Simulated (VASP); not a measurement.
Li4Rh3: work function with PBE

The system is Li4Rh3, a slab with vacuum.

```
CELL_PARAMETERS angstrom
2.65230 0.00000 0.00000
-1.32615 2.29696 0.00000
0.00000 0.00000 27.97981
ATOMIC_POSITIONS crystal
Li 0.00000 0.00000 0.26805
Li 0.00000 0.00000 0.42268
Li 0.00000 0.00000 0.57732
Li 0.00000 0.00000 0.73195
Rh 0.66667 0.33333 0.34537
Rh 0.66667 0.33333 0.50000
Rh 0.66667 0.33333 0.65463
```

The cell isn't the ideal one: the (0 0 1) slab of LiRh, cut from the database cell, not relaxed.

```
Program                : VASP 6.6.1
Task                   : work function
Functional             : PBE
Potentials or basis    : VASP PAW PBE potentials, release 64 (Li_sv, Rh_pv)
Cutoff                 : 520 eV
k mesh                 : 11 × 11 × 1
Occupations            : gaussian, width 0.05 eV
Spin                   : no spin polarisation
Dipole correction      : yes
Further INCAR settings : ALGO = Fast; EDIFF = 1e-06
```

* Largest force: 0.503 eV/Å
* Band gap on the k mesh: none (metal or under the smearing width)
* Work function of the upper face: 3.92 eV
* Work function of the lower face: 3.92 eV

Forces in eV/Å, atoms in the order of the input:
```
Li   0.000  0.000  0.413
Li   0.000  0.000  0.078
Li   0.000  0.000 -0.078
Li   0.000  0.000 -0.413
Rh   0.000  0.000 -0.503
Rh   0.000  0.000  0.000
Rh   0.000  0.000  0.503
```

Levels at points of the mesh, in eV from the Fermi level:
| k point | band 26 | band 27 | band 28 | band 29 | band 30 | band 31 |
| --- | --- | --- | --- | --- | --- | --- |
| (0.00, 0.00, 0.00) | -1.91 | -1.52 | -0.64 | 0.24 | 0.25 | 0.25 |

Wall time 4.8 min on 1 thread of Intel(R) Xeon(R) Platinum 8488C (Sapphire Rapids), on a shared host, peak memory 0.31 GiB.
